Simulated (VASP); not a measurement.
# BePd (Pm-3m) in VASP: notebook

Runs on BePd. Level: r2SCAN. Tasks: relaxation of the atoms.

Program: VASP 6.6.1. These are calculated values, not measurements. Logs are shortened: lines on timing, memory, paths and dates and some standing lists are left out, and cuts for length are marked.

## (1) The cell of the first run

Symmetry: Pm-3m, No. 221, cubic system. The conventional cell has a = 2.795 Å, b = 2.795 Å, c = 2.795 Å, α = 90.00°, β = 90.00°, γ = 90.00°. Within 3.2 Å of Be (site symmetry m-3m) lie 8 Pd at 2.42 Å and 6 Be at 2.80 Å. Within 3.2 Å of Pd (site symmetry m-3m) lie 8 Be at 2.42 Å and 6 Pd at 2.80 Å.

## (2) Relaxation of the atoms, r2SCAN

Contents of POSCAR:

```
BePd
1.0
    2.7950067200      0.0000000000      0.0000000000
    0.0000000000      2.7950067200      0.0000000000
    0.0000000000      0.0000000000      2.7950067200
Be Pd
1 1
Direct
    0.0000000000      0.0000000000      0.0000000000
    0.5000000000      0.5000000000      0.5000000000
```

Contents of INCAR.step1:

```
SYSTEM = BePd
PREC     = Accurate       ! precision mode
ENCUT    = 520            ! plane-wave cutoff, eV
ISMEAR   = -1             ! smearing method
SIGMA    = 0.1            ! smearing width, eV
LREAL    = .FALSE.        ! projectors in reciprocal space
LASPH    = .TRUE.         ! aspherical terms in the spheres
NELM     = 100            ! most SCF steps
GGA      = PE             ! functional
ALGO     = Normal         ! electronic algorithm
EDIFF    = 1E-4           ! SCF threshold, eV
LWAVE    = .TRUE.         ! write WAVECAR
LCHARG   = .FALSE.        ! write CHGCAR
```

Contents of INCAR.step2:

```
SYSTEM = BePd
PREC     = Accurate       ! precision mode
ENCUT    = 520            ! plane-wave cutoff, eV
EDIFF    = 1E-6           ! SCF threshold, eV
ISMEAR   = -1             ! smearing method
SIGMA    = 0.1            ! smearing width, eV
LREAL    = .FALSE.        ! projectors in reciprocal space
LASPH    = .TRUE.         ! aspherical terms in the spheres
NELM     = 100            ! most SCF steps
ALGO     = Normal         ! electronic algorithm
ISIF     = 2              ! what is computed and relaxed
LWAVE    = .FALSE.        ! write WAVECAR
LCHARG   = .FALSE.        ! write CHGCAR
METAGGA  = R2SCAN         ! meta-GGA
LMIXTAU  = .TRUE.       
IBRION   = 2              ! ionic algorithm
NSW      = 50             ! ionic steps
EDIFFG   = -0.01          ! ionic threshold
ISTART   = 1
```

Contents of KPOINTS:

```
Automatic mesh
0
G
  12 12 12
  0 0 0
```

Potentials or basis: VASP PAW PBE potentials, release 64 (Be, Pd).

Started as:

```sh
$ cat potpaw_PBE.64/Be/POTCAR potpaw_PBE.64/Pd/POTCAR > POTCAR
$ cp INCAR.step1 INCAR
$ mpirun -np 1 vasp_std > vasp.out
$ cp INCAR.step2 INCAR
$ mpirun -np 1 vasp_std > vasp.out
```

OUTCAR:

```text
SYSTEM = BePd
   PREC = Accurate
   ENCUT = 520
   EDIFF = 1E-6
   ISMEAR = -1
   LREAL = .FALSE.
   LASPH = .TRUE.
   NELM = 100
   ISIF = 2
   METAGGA = R2SCAN
   IBRION = 2
   NSW = 50
   EDIFFG = -0.01
   ISTART = 1

 ion  position               nearest neighbor table
   1  0.000  0.000  0.000-   2 2.42   2 2.42   2 2.42   2 2.42   2 2.42   2 2.42   2 2.42   2 2.42

   2  0.500  0.500  0.500-   1 2.42   1 2.42   1 2.42   1 2.42   1 2.42   1 2.42   1 2.42   1 2.42

  LATTYP: Found a simple cubic cell.
 ALAT       =     2.7950067200

  Lattice vectors:

 A1 = (   2.7950067200,   0.0000000000,   0.0000000000)
 A2 = (   0.0000000000,   2.7950067200,   0.0000000000)
 A3 = (   0.0000000000,   0.0000000000,   2.7950067200)

Analysis of symmetry for initial positions (statically):
=====================================================================
 Subroutine PRICEL returns:
 Original cell was already a primitive cell.

 Routine SETGRP: Setting up the symmetry group for a
 simple cubic supercell.

 Subroutine GETGRP returns: Found 48 space group operations
 (whereof 48 operations were pure point group operations)
 out of a pool of 48 trial point group operations.

The static configuration has the point symmetry O_h .

Analysis of symmetry for dynamics (positions and initial velocities):
=====================================================================
 Subroutine PRICEL returns:
 Original cell was already a primitive cell.

 Routine SETGRP: Setting up the symmetry group for a
 simple cubic supercell.

 Subroutine GETGRP returns: Found 48 space group operations
 (whereof 48 operations were pure point group operations)
 out of a pool of 48 trial point group operations.

The dynamic configuration has the point symmetry O_h .

 Subroutine INISYM returns: Found 48 space group operations
 (whereof 48 operations are pure point group operations),
 and found     1 'primitive' translations

----------------------------------------------------------------------------------------

                                     Primitive cell

  volume of cell :      21.8348

  direct lattice vectors                    reciprocal lattice vectors
     2.795006720  0.000000000  0.000000000     0.357780893  0.000000000  0.000000000
     0.000000000  2.795006720  0.000000000     0.000000000  0.357780893  0.000000000
     0.000000000  0.000000000  2.795006720     0.000000000  0.000000000  0.357780893

  length of vectors
     2.795006720  2.795006720  2.795006720     0.357780893  0.357780893  0.357780893

  position of ions in fractional coordinates (direct lattice)
     0.000000000  0.000000000  0.000000000
     0.500000000  0.500000000  0.500000000

  ion indices of the primitive-cell ions
   primitive index   ion index
                 1           1
                 2           2

----------------------------------------------------------------------------------------

 KPOINTS: Automatic mesh

Automatic generation of k-mesh.
 Grid dimensions read from file:
 generate k-points for:   12   12   12

 Generating k-lattice:

  Cartesian coordinates                     Fractional coordinates (reciprocal lattice)
     0.029815074  0.000000000  0.000000000     0.083333333  0.000000000  0.000000000
     0.000000000  0.029815074  0.000000000     0.000000000  0.083333333  0.000000000
     0.000000000  0.000000000  0.029815074     0.000000000  0.000000000  0.083333333

  Length of vectors
     0.029815074  0.029815074  0.029815074

  Shift w.r.t. Gamma in fractional coordinates (k-lattice)
     0.000000000  0.000000000  0.000000000

 Subroutine IBZKPT returns following result:
 ===========================================

 Found     84 irreducible k-points:

 Following reciprocal coordinates:
            Coordinates               Weight
  0.000000  0.000000  0.000000      1.000000
  0.083333  0.000000  0.000000      6.000000
  0.166667  0.000000  0.000000      6.000000
  0.250000  0.000000  0.000000      6.000000
  0.333333  0.000000  0.000000      6.000000
  0.416667  0.000000  0.000000      6.000000
[... 16 lines left out ...]
  0.333333  0.333333  0.000000     12.000000
  0.416667  0.333333  0.000000     24.000000
 [... further k-points ...]
   k-points           NKPTS =     84   k-points in BZ     NKDIM =     84   number of bands    NBANDS=     10
   number of dos      NEDOS =    301   number of ions     NIONS =      2
   total plane-waves  NPLWV =  13824
   dimension x,y,z NGX =    24 NGY =   24 NGZ =   24
   dimension x,y,z NGXF=    48 NGYF=   48 NGZF=   48
   ions per type =               1   1
   NGX,Y,Z   is equivalent  to a cutoff of  14.28, 14.28, 14.28 a.u.
   NGXF,Y,Z  is equivalent  to a cutoff of  28.55, 28.55, 28.55 a.u.
 SYSTEM =  BePd
   PREC   = accura    normal or accurate (medium, high low for compatibility)
   ISTART =      1    job   : 0-new  1-cont  2-samecut
   ICHARG =      0    charge: 1-file 2-atom 10-const
   ISPIN  =      1    spin polarized calculation?
   LNONCOLLINEAR =      F non collinear calculations
   LSORBIT =      F    spin-orbit coupling
   LASPH  =      T    aspherical Exc in radial PAW
   ENCUT  =  520.0 eV  38.22 Ry    6.18 a.u.   5.20  5.20  5.20*2*pi/ulx,y,z
   NELM   =    100;   NELMIN=  2; NELMDL=  0     # of ELM steps
   EDIFF  = 0.1E-05   stopping-criterion for ELM
   LREAL  =      F    real-space projection
   EDIFFG = -.1E-01   stopping-criterion for IOM
   NSW    =     50    number of steps for IOM
   IBRION =      2    ionic relax: 0-MD 1-quasi-New 2-CG
   NFREE  =      1    steps in history (QN), initial steepest desc. (CG)
   ISIF   =      2    stress and relaxation
   ISYM   =      2    0-nonsym 1-usesym 2-fastsym
   POTIM  = 0.5000    time-step for ionic-motion
   TEBEG  =    0.0;   TEEND  =   0.0 temperature during run
   PSTRESS=    0.0 pullay stress
   NELECT =      12.0000    total number of electrons
   NUPDOWN=      -1.0000    fix difference up-down
   EMIN   =  10.00;   EMAX   =-10.00  energy-range for DOS
   EFERMI =   0.00;   METHOD = LEGACY
   ISMEAR =    -1;   SIGMA  =   0.10  broadening in eV -4-tet -1-fermi 0-gaus
   EFERMI_NEDOS =   21; number of points for ismear=-14 and -15
   IALGO  =     38    algorithm
   IMIX   =      4    mixing-type and parameters
     AMIX     =   0.40;   BMIX     =  1.00
     AMIX_MAG =   1.60;   BMIX_MAG =  1.00
  volume/ion in A,a.u.               =      10.92        73.67
  Fermi-wavevector in a.u.,A,eV,Ry     =   1.340970  2.534066 24.466003  1.798200
  Thomas-Fermi vector in A             =   2.469241
   LORBIT       =      0    0 simple, 1 ext, 2 COOP (PROOUT), +10 PAW based schemes
   METAGGA = R2SCAN    functional components
   LHFCALC =     F    Hartree Fock is set to
   AEXX    =    0.0000 exact exchange contribution
   IVDW    =     0    specifies the selected vdW correction
   LEPSILON=     F    determine dielectric tensor
   LRPA    =     F    only Hartree local field effects (RPA)
 conjugate gradient relaxation of ions
 non-spin polarized calculation
  energy-cutoff  :      520.00
  volume of cell :       21.83
 maximum number of plane-waves:       624
 NGX is ok and might be reduce to    24
   NGX = 11   NGY = 11   NGZ = 11

 number of electron      12.0000005 magnetization

 Free energy of the ion-electron system (eV)
  ---------------------------------------------------
  ext. energy  EPLUGINS =         0.00000000
  ---------------------------------------------------
  free energy    TOTEN  =       -28.46349649 eV

  energy without entropy =      -28.43911824  energy(sigma->0) =      -28.45130737

 E-fermi :  10.1289     XC(G=0): -13.5689

 val. band max:       10.1279466590   @ k =   0.5000   0.5000   0.1667
 cond. band min:      10.1306790141   @ k =   0.5000   0.0000   0.0000
 fundamental gap:      0.0027323551
 Fermi energy:        10.1289408590

 k-point     1 :       0.0000    0.0000    0.0000
  band No.  band energies     occupation
      1      -0.2853      2.00000
      2       4.1374      2.00000
      3       4.1374      2.00000
      4       7.6036      2.00000
      5       7.6036      2.00000
      6       7.6036      2.00000
      7      16.0339      0.00000
      8      16.0339      0.00000
      9      16.0339      0.00000
     10      25.0383      0.00000

 k-point     2 :       0.0833    0.0000    0.0000
  band No.  band energies     occupation
      1      -0.1416      2.00000
      2       4.1714      2.00000
      3       4.2107      2.00000
      4       7.4634      2.00000
      5       7.4634      2.00000
      6       7.6138      2.00000
      7      15.4561      0.00000
      8      16.3064      0.00000
      9      16.3064      0.00000
     10      24.8023      0.00000

 k-point     3 :       0.1667    0.0000    0.0000
  band No.  band energies     occupation
      1       0.2714      2.00000
      2       4.2655      2.00000
      3       4.4125      2.00000
      4       7.1100      2.00000
      5       7.1100      2.00000
      6       7.6417      2.00000
      7      14.1355      0.00000
      8      17.0569      0.00000
      9      17.0569      0.00000
     10      24.1857      0.00000

 k-point     4 :       0.2500    0.0000    0.0000
  band No.  band energies     occupation
      1       0.8987      2.00000
      2       4.3981      2.00000
      3       4.6839      2.00000
      4       6.6816      2.00000
      5       6.6816      2.00000
      6       7.6800      2.00000
      7      12.6495      0.00000
      8      18.1446      0.00000
      9      18.1446      0.00000
     10      23.4007      0.00000

 k-point     5 :       0.3333    0.0000    0.0000
  band No.  band energies     occupation
      1       1.6397      2.00000
      2       4.5356      2.00000
      3       4.9200      2.00000
      4       6.2996      2.00000
      5       6.2996      2.00000
      6       7.7187      2.00000
      7      11.3414      0.00001
      8      19.4228      0.00000
      9      19.4228      0.00000
     10      22.6689      0.00000

 k-point     6 :       0.4167    0.0000    0.0000
  band No.  band energies     occupation
      1       2.3159      2.00000
      2       4.6396      2.00000
      3       5.0119      2.00000
      4       6.0427      2.00000
      5       6.0427      2.00000
      6       7.7472      2.00000
      7      10.4468      0.08000
      8      20.6822      0.00000
      9      20.6822      0.00000
     10      22.1606      0.00000
[... 183 lines left out ...]
 k-point    21 :       0.4167    0.2500    0.0000
  band No.  band energies     occupation
      1       3.1764      2.00000
      2       4.0957      2.00000
      3       5.5300      2.00000
      4       6.2984      2.00000
      5       6.9705      2.00000
      6       7.0735      2.00000
      7      10.5322      0.03483
      8      17.2533      0.00000
      9      20.2468      0.00000
     10      20.4301      0.00000

 k-point    22 :       0.5000    0.2500    0.0000
  band No.  band energies     occupation
      1       3.5016      2.00000
      2       3.8698      2.00000
      3       5.5386      2.00000
      4       6.2210      2.00000
      5       7.0949      2.00000
      6       7.3824      2.00000
      7       9.9728      1.65324
      8      17.8420      0.00000
      9      19.5162      0.00000
     10      20.5957      0.00000

 k-point    23 :       0.3333    0.3333    0.0000
  band No.  band energies     occupation
      1       2.9637      2.00000
      2       4.2895      2.00000
      3       6.1430      2.00000
      4       6.4396      2.00000
      5       6.5614      2.00000
      6       6.7724      2.00000
      7      11.1769      0.00006
      8      16.1432      0.00000
      9      19.9759      0.00000
     10      20.1397      0.00000

 k-point    24 :       0.4167    0.3333    0.0000
  band No.  band energies     occupation
      1       3.0696      2.00000
      2       4.3798      2.00000
      3       6.3071      2.00000
      4       6.4321      2.00000
      5       6.7710      2.00000
      6       7.2103      2.00000
      7      10.3166      0.26558
      8      16.5409      0.00000
      9      18.6149      0.00000
     10      20.2035      0.00000

 [... further k-points ...]
[... 5 lines left out ...]
  --------------------------------------------------------------------------------------
  -------------------------------------------------------------------------------------
  Total        0.5890895      0.5890895      0.5890895     -0.0000000     -0.0000000      0.0000000
  in kB       43.2258243     43.2258243     43.2258243     -0.0000000     -0.0000000      0.0000000
  external PRESSURE =      43.2258243 kB  Pullay stress =       0.0000000 kB

 VOLUME and BASIS-vectors are now :
 -----------------------------------------------------------------------------
  energy-cutoff  :      520.00
  volume of cell :       21.83
      direct lattice vectors                 reciprocal lattice vectors
     2.795006720  0.000000000  0.000000000     0.357780893  0.000000000  0.000000000
     0.000000000  2.795006720  0.000000000     0.000000000  0.357780893  0.000000000
     0.000000000  0.000000000  2.795006720     0.000000000  0.000000000  0.357780893

 POSITION                                       TOTAL-FORCE (eV/Angst)
 -----------------------------------------------------------------------------------
      0.00000      0.00000      0.00000         0.000000      0.000000      0.000000
      1.39750      1.39750      1.39750         0.000000      0.000000      0.000000
 -----------------------------------------------------------------------------------
    total drift:                                0.000000     -0.000000     -0.000000

  FREE ENERGIE OF THE ION-ELECTRON SYSTEM (eV)
  ---------------------------------------------------
  free  energy   TOTEN  =       -28.4634964916 eV

  energy  without entropy=      -28.4391182416  energy(sigma->0) =      -28.45130737

 reached required accuracy - stopping structural energy minimisation
```

Run time: 42 s. Hardware: 1 thread of Intel Xeon 8259CL, shared host; peak memory 0.16 GiB.

Results:

* Free energy: -28.4635 eV
* Pressure after relaxing: 4.3 GPa
* Band gap on the k mesh: zero (bands 6 and 7 overlap by 6.60 eV)

Final structure:
```cif
data_structure
_symmetry_space_group_name_H-M 'P 1'
_symmetry_Int_Tables_number 1
_cell_length_a 2.7950
_cell_length_b 2.7950
_cell_length_c 2.7950
_cell_angle_alpha 90.000
_cell_angle_beta 90.000
_cell_angle_gamma 90.000
_cell_volume 21.83
loop_
_atom_site_label
_atom_site_type_symbol
_atom_site_fract_x
_atom_site_fract_y
_atom_site_fract_z
_atom_site_occupancy
Be1 Be 0.00000 0.00000 0.00000 1
Pd1 Pd 0.50000 0.50000 0.50000 1
```

Caveat: the relaxation stopped at its first step, so nothing moved; the PAW data sets were made with another functional, which shifts forces and pressure a little.

(Continued in part 2 of 2.)

The gap in the log of VASP goes by the Fermi energy; the results here count the filled bands.